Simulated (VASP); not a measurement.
# TiPd3: electric field gradients with PBE

The system is TiPd3.

```
Ti Pd
1.0
     3.82000    0.00000    0.00000
     0.00000    3.82000    0.00000
     0.00000    0.00000    3.82000
Ti Pd
1 3
Direct
  0.00000 0.00000 0.00000
  0.00000 0.50000 0.50000
  0.50000 0.00000 0.50000
  0.50000 0.50000 0.00000
```

| Item | Value |
| --- | --- |
| Program | VASP 6.6.1 |
| Task | electric field gradients |
| Functional | PBE |
| Potentials or basis | VASP PAW PBE potentials, release 64 (Ti_sv, Pd) |
| Cutoff | 520 eV |
| k mesh | 10 × 10 × 10 |
| Occupations | fermi-dirac, width 0.05 eV |
| Spin | no spin polarisation |
| Dipole correction | no |
| Further INCAR settings | ALGO = Fast; EDIFF = 1e-08; NBANDS = 29 |

* Pressure: 17.6 GPa
* Band gap on the k mesh: none (metal or under the smearing width)

Levels at points of the mesh, in eV from the Fermi level:
```
           k point  band 17  band 18  band 19  band 20  band 21  band 22  band 23  band 24  band 25  band 26
(0.00, 0.00, 0.00)    -1.15    -0.62    -0.62    -0.62     1.21     1.21     1.87     1.87     1.87     2.52
(0.50, 0.00, 0.00)    -2.74    -2.64    -2.58    -1.71    -0.62    -0.16    -0.16     0.58     0.62     1.81
(0.50, 0.50, 0.00)    -3.05    -3.05    -2.54    -2.36    -2.28     0.21     0.21     0.49     1.54     1.54
(0.50, 0.50, 0.50)    -1.03    -1.03    -1.03    -0.02    -0.02    -0.02     0.04     1.01     1.01     1.01
```

Electric field gradients, principal values (V/Å²):
```tsv
atom	Vxx	Vyy	Vzz
1 Ti	0.000	0.000	0.000
2 Pd	30.714	30.714	-61.428
3 Pd	30.714	30.714	-61.428
4 Pd	30.714	30.714	-61.428
```

It took 5.3 min on 1 thread of AMD EPYC 7R13 Processor (Zen 3), with other jobs on the host, peak memory 0.18 GiB.

Caveat: so large a pressure means that the cell lies far from this level's equilibrium, or that cutoff or potentials fall short.
